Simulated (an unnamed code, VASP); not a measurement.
# PH12C6SN3: VASP beside the unnamed code

Aim: how closely do two programs agree when they are given the same cell, functional and k mesh? The cell is taken from a series of runs on this material, whose earlier steps may have relaxed, scaled, displaced or heated it; both programs get it as it stands.

Program: the unnamed code. Level of theory: plane waves, with VASP 6.6.1 beside it; PBEsol. Results are calculated unless marked as measured.

## Step 1: Starting point

The structure is trigonal, space group R3m (No. 160). Conventional cell: a = 9.327 Å, b = 9.327 Å, c = 8.261 Å, α = 90.00°, β = 90.00°, γ = 120.00°. S has 1 P at 1.97 Å nearest. Nearest to P lie 3 C at 1.84 Å and 1 S at 1.97 Å. Nearest to N lie 3 C at 1.47 Å. C has 2 H at 1.11 Å and 2 N at 1.47 Å nearest. C has 2 H at 1.10 Å and 1 N at 1.47 Å and 1 P at 1.84 Å nearest. H has 1 C at 1.11 Å nearest. Farther neighbours and most contacts between anions are not listed.

## Step 2: VASP: single point, PBEsol

A single point takes one fixed geometry, so differences don't come from the geometry; what else differs is listed under the comparison.

Lines of VASP's logs that name or quote its potential files are left out.

INCAR reads:

```
SYSTEM = PH12C6SN3
PREC = Accurate
ENCUT = 520
EDIFF = 1E-06
NELM = 120
ISMEAR = 0
SIGMA = 0.01
LREAL = .FALSE.
ALGO = Normal
GGA = PS
NBANDS = 54
LORBIT = 11
LWAVE = .FALSE.
LCHARG = .FALSE.
ISIF = 2
LASPH = .TRUE.
GGA_COMPAT = .FALSE.
EFERMI = MIDGAP
KPAR = 4
```

POSCAR reads:

```
PH12C6SN3
1.0
    4.6635807759      2.6925196163      2.7535569184
   -4.6635807759      2.6925196163      2.7535569184
    0.0000000000     -5.3850392327      2.7535569184
S P N C H
1 1 3 6 12
Direct
    0.2420831402      0.2420831402      0.2420831402
    0.0038657770      0.0038657770      0.0038657770
    0.8111997746      0.5476461332      0.8111997746
    0.5476461332      0.8111997746      0.8111997746
    0.8111997746      0.8111997746      0.5476461332
    0.5845537744      0.5845537744      0.8398115781
    0.5845537744      0.8398115781      0.5845537744
    0.8398115781      0.5845537744      0.5845537744
    0.9996335698      0.6980938640      0.9996335698
    0.6980938640      0.9996335698      0.9996335698
    0.9996335698      0.9996335698      0.6980938640
    0.4504702959      0.4504702959      0.7062007938
    0.4504702959      0.7062007938      0.4504702959
    0.7062007938      0.4504702959      0.4504702959
    0.5633066725      0.5633066725      0.0126462035
    0.5633066725      0.0126462035      0.5633066725
    0.0126462035      0.5633066725      0.5633066725
    0.6652467526      0.9759649769      0.1680504384
    0.1680504384      0.6652467526      0.9759649769
    0.9759649769      0.1680504384      0.6652467526
    0.9759649769      0.6652467526      0.1680504384
    0.6652467526      0.1680504384      0.9759649769
    0.1680504384      0.9759649769      0.6652467526
```

KPOINTS reads:

```
Automatic mesh
0
Gamma
3 3 3
0 0 0
```

The projector-augmented-wave data sets are S, P, N, C and H (PBE family, release 64).

On the command line:

```console
$ mpirun -np 4 vasp_std
```

Numbers of over 12 decimals in the logs are rounded to 6 here.

Log:

```text
[banner, memory and clock lines left out]
running    4 mpi-ranks, on    1 nodes
 distrk:  each k-point on    1 cores,    4 groups
 distr:  one band on    1 cores,    1 groups

 POSCAR found type information on POSCAR S P N C H
 POSCAR found :  5 types and      23 ions
|                                                                             |
|               ----> ADVICE to this user running VASP <----                  |
|                                                                             |
|     You have a (more or less) 'large supercell' and for larger cells it     |
|     might be more efficient to use real-space projection operators.         |
|     Therefore, try LREAL= Auto in the INCAR file.                           |
|     Mind: For very accurate calculation, you might also keep the            |
|     reciprocal projection scheme (i.e. LREAL=.FALSE.).                      |
|                                                                             |

|                                                                             |
|               ----> ADVICE to this user running VASP <----                  |
|                                                                             |
|     You enforced a specific xc type in the INCAR file but a different       |
|     [... a line on the potential file left out ...]
|     I HOPE YOU KNOW WHAT YOU ARE DOING!                                     |
|                                                                             |

 LDA part: xc-table for (Slater+PW92), standard interpolation
 POSCAR, INCAR and KPOINTS ok, starting setup
 FFT: planning ... GRIDC
 FFT: planning ... GRID_SOFT
 FFT: planning ... GRID
 WAVECAR not read
 entering main loop
       N       E                     dE             d eps       ncg     rms          rms(c)
DAV:   1     0.239759838757E+03    0.23976E+03   -0.27899E+04   648   0.101E+03
DAV:   2    -0.117028467536E+03   -0.35679E+03   -0.33788E+03   842   0.219E+02
DAV:   3    -0.144129505669E+03   -0.27101E+02   -0.26878E+02   824   0.605E+01
DAV:   4    -0.144577589874E+03   -0.44808E+00   -0.44712E+00   912   0.875E+00
DAV:   5    -0.144584130494E+03   -0.65406E-02   -0.65384E-02   810   0.101E+00    0.211E+01
DAV:   6    -0.136878945127E+03    0.77052E+01   -0.90688E+00   840   0.120E+01    0.118E+01
DAV:   7    -0.135698822002E+03    0.11801E+01   -0.35428E+00   864   0.708E+00    0.459E+00
DAV:   8    -0.135608686171E+03    0.90136E-01   -0.33430E-01   828   0.292E+00    0.102E+00
DAV:   9    -0.135606791183E+03    0.18950E-02   -0.79229E-02   832   0.136E+00    0.404E-01
DAV:  10    -0.135610349165E+03   -0.35580E-02   -0.98150E-03   754   0.377E-01    0.228E-01
DAV:  11    -0.135610911587E+03   -0.56242E-03   -0.55318E-04   856   0.112E-01    0.135E-01
DAV:  12    -0.135611418694E+03   -0.50711E-03   -0.56571E-04   714   0.920E-02    0.338E-02
DAV:  13    -0.135611501195E+03   -0.82501E-04   -0.66729E-05   840   0.352E-02    0.154E-02
DAV:  14    -0.135611505777E+03   -0.45819E-05   -0.93292E-06   784   0.117E-02    0.599E-03
DAV:  15    -0.135611509197E+03   -0.34193E-05   -0.34453E-06   728   0.753E-03    0.250E-03
DAV:  16    -0.135611509299E+03   -0.10239E-06   -0.22060E-07   672   0.255E-03
   1 F= -.13561151E+03 E0= -.13561151E+03  d E =0.000000E+00
```

From OUTCAR (step 2):

```text
ion  position               nearest neighbor table
   1  0.242  0.242  0.242-   2 1.97
   2  0.004  0.004  0.004-   9 1.84  10 1.84  11 1.84   1 1.97
   3  0.811  0.548  0.811-   8 1.47   6 1.47   9 1.47
   4  0.548  0.811  0.811-   7 1.47   6 1.47  10 1.47
   5  0.811  0.811  0.548-   7 1.47   8 1.47  11 1.47
   6  0.585  0.585  0.840-  15 1.11  12 1.11   3 1.47   4 1.47
   7  0.585  0.840  0.585-  16 1.11  13 1.11   5 1.47   4 1.47
   8  0.840  0.585  0.585-  17 1.11  14 1.11   5 1.47   3 1.47
   9  1.000  0.698  1.000-  21 1.10  19 1.10   3 1.47   2 1.84
  10  0.698  1.000  1.000-  18 1.10  22 1.10   4 1.47   2 1.84
  11  1.000  1.000  0.698-  20 1.10  23 1.10   5 1.47   2 1.84
  12  0.450  0.450  0.706-   6 1.11
  13  0.450  0.706  0.450-   7 1.11
  14  0.706  0.450  0.450-   8 1.11
  15  0.563  0.563  0.013-   6 1.11
  16  0.563  0.013  0.563-   7 1.11
  17  0.013  0.563  0.563-   8 1.11
  18  0.665  0.976  0.168-  10 1.10
  19  0.168  0.665  0.976-   9 1.10
  20  0.976  0.168  0.665-  11 1.10
  21  0.976  0.665  0.168-   9 1.10
  22  0.665  0.168  0.976-  10 1.10
  23  0.168  0.976  0.665-  11 1.10

  LATTYP: Found a trigonal (rhomboedric) cell.
 ALAT       =     6.0482000000
 COS(alpha) =    -0.1890954430

 Subroutine GETGRP returns: Found  6 space group operations
 (whereof  6 operations were pure point group operations)

The static configuration has the point symmetry C_3v.

 Found      6 irreducible k-points:

   k-points           NKPTS =      6   k-points in BZ     NKDIM =      6   number of bands    NBANDS=     54

   dimension x,y,z NGX =    48 NGY =   48 NGZ =   48
   dimension x,y,z NGXF=    96 NGYF=   96 NGZF=   96

   ENCUT  =  520.0 eV  38.22 Ry    6.18 a.u.  11.25 11.25 11.25*2*pi/ulx,y,z

   NELECT =      62.0000    total number of electrons

 k-points in reciprocal lattice and weights: Automatic mesh
   0.00000000  0.00000000  0.00000000       0.037
   0.33333333 -0.00000000  0.00000000       0.222
   0.33333333  0.33333333  0.00000000       0.222
  -0.33333333  0.33333333  0.00000000       0.222
   0.33333333  0.33333333  0.33333333       0.074
  -0.33333333  0.33333333  0.33333333       0.222

 average (electrostatic) potential at core
       1 -88.9779       2 -87.7207       3 -67.6978       4 -67.6978       5 -67.6978
       6 -54.0162       7 -54.0162       8 -54.0162       9 -53.5392      10 -53.5392
      11 -53.5392      12 -35.6071      13 -35.6071      14 -35.6071      15 -35.6426
      16 -35.6426      17 -35.6426      18 -35.6336      19 -35.6336      20 -35.6336
      21 -35.6336      22 -35.6336      23 -35.6336

 E-fermi :   3.3244

 k-point     1 :       0.0000    0.0000    0.0000
  band No.  band energies     occupation
    ...
     27      -0.6774      2.00000
     28      -0.1561      2.00000
     29      -0.1561      2.00000
     30       1.0632      2.00000
     31       1.0632      2.00000
     32       5.4006      0.00000
     33       5.8784      0.00000
     34       6.0272      0.00000
     35       6.0272      0.00000
     36       6.7762      0.00000
    ...

 k-point     2 :       0.3333   -0.0000    0.0000
  band No.  band energies     occupation
    ...
     27      -1.0615      2.00000
     28      -0.1323      2.00000
     29      -0.0570      2.00000
     30       0.9742      2.00000
     31       1.0534      2.00000
     32       5.4566      0.00000
     33       6.0243      0.00000
     34       6.0859      0.00000
     35       6.6091      0.00000
     36       6.7667      0.00000
    ...

 k-point     3 :       0.3333    0.3333    0.0000
  band No.  band energies     occupation
    ...
     27      -1.0765      2.00000
     28      -0.0839      2.00000
     29      -0.0771      2.00000
     30       0.9738      2.00000
     31       1.1045      2.00000
     32       5.5497      0.00000
     33       5.7816      0.00000
     34       6.1692      0.00000
     35       6.3608      0.00000
     36       6.7482      0.00000
    ...

  Total        0.1019091      0.1019091     -0.6189247      0.0000000      0.0000000      0.0000000
  in kB        0.7870458      0.7870458     -4.7799649      0.0000000      0.0000000      0.0000000
  external PRESSURE =      -1.0686245 kB  Pullay stress =       0.0000000 kB

  energy-cutoff  :      520.00
  volume of cell :      207.45
      direct lattice vectors                 reciprocal lattice vectors
     4.663580776  2.692519616  2.753556918     0.107213754  0.061899889  0.121055545
    -4.663580776  2.692519616  2.753556918    -0.107213754  0.061899889  0.121055545
     0.000000000 -5.385039233  2.753556918     0.000000000 -0.123799779  0.121055545

 POSITION                                       TOTAL-FORCE (eV/Angst)
 -----------------------------------------------------------------------------------
      0.00000     -0.00000      1.99977         0.000000      0.000000     -0.098601
      0.00000     -0.00000      0.03193         0.000000     -0.000000      0.092444
      1.22910     -0.70962      5.97534        -0.012165      0.007023      0.014596
     -1.22910     -0.70962      5.97534         0.012165      0.007023      0.014596
      0.00000      1.41925      5.97534         0.000000     -0.014047      0.014596
      0.00000     -1.37457      5.53167         0.000000      0.039913      0.028789
     -1.19042      0.68729      5.53167         0.034566     -0.019957      0.028789
      1.19042      0.68729      5.53167        -0.034566     -0.019957      0.028789
      1.40625     -0.81190      7.42734        -0.035407      0.020442     -0.013935
     -1.40625     -0.81190      7.42734         0.035407      0.020442     -0.013935
      0.00000      1.62380      7.42734         0.000000     -0.040884     -0.013935
      0.00000     -1.37712      4.42536         0.000000     -0.004620     -0.019616
     -1.19262      0.68856      4.42536        -0.004001      0.002310     -0.019616
      1.19262      0.68856      4.42536         0.004001      0.002310     -0.019616
      0.00000      2.96533      3.13702         0.000000     -0.018622     -0.007610
      2.56805     -1.48266      3.13702        -0.016127      0.009311     -0.007610
     -2.56805     -1.48266      3.13702         0.016127      0.009311     -0.007610
     -1.44906      3.51404      4.98191         0.009722     -0.019243     -0.000086
     -2.31872     -3.01194      4.98191         0.011804      0.018041     -0.000086
      3.76777     -0.50210      4.98191        -0.021526      0.001202     -0.000086
      1.44906      3.51404      4.98191        -0.009722     -0.019243     -0.000086
      2.31872     -3.01194      4.98191        -0.011804      0.018041     -0.000086
     -3.76777     -0.50210      4.98191         0.021526      0.001202     -0.000086
 -----------------------------------------------------------------------------------
    total drift:                               -0.000000      0.000000     -0.000171

  FREE ENERGIE OF THE ION-ELECTRON SYSTEM (eV)
  ---------------------------------------------------
  free  energy   TOTEN  =      -135.6115092990 eV

  energy  without entropy=     -135.6115092990  energy(sigma->0) =     -135.61150930

 total charge
# of ion       s       p       d       tot
------------------------------------------
    1        1.338   2.394   0.000   3.732
    2        0.973   1.537   0.000   2.511
    3        1.209   2.661   0.000   3.870
    4        1.209   2.661   0.000   3.870
    5        1.209   2.661   0.000   3.870
    6        0.832   1.732   0.000   2.564
    7        0.832   1.732   0.000   2.564
    8        0.832   1.732   0.000   2.564
    9        0.837   1.734   0.000   2.571
   10        0.837   1.734   0.000   2.571
   11        0.837   1.734   0.000   2.571
   12        0.635   0.043   0.000   0.678
   13        0.635   0.043   0.000   0.678
   14        0.635   0.043   0.000   0.678
   15        0.635   0.043   0.000   0.679
   16        0.635   0.043   0.000   0.679
   17        0.635   0.043   0.000   0.679
   18        0.624   0.045   0.000   0.669
   19        0.624   0.045   0.000   0.669
   20        0.624   0.045   0.000   0.669
   21        0.624   0.045   0.000   0.669
   22        0.624   0.045   0.000   0.669
   23        0.624   0.045   0.000   0.669
--------------------------------------------------
tot         18.503  22.839   0.000  41.343

[... 3 further parts left out ...]
```

The run ends at a pressure of -0.11 GPa, with forces up to 0.099 eV/Å.

(Part 1 of 2 ends here.)

[Lines on the potential files, build, host, timing and source positions are cut from VASP's logs without a mark.]

[Logs are printed without paths, hosts, clocks, repeated set-up lines and the standing remarks that a program may print on its own settings, such as how far it seeks lower states.]

[Hosts, paths, dates, database ids (printed as entryN), source tags and the programs' standing remarks are cut or masked in the printed files.]

[VASP runs that did not converge can be left out without a line of their own.]
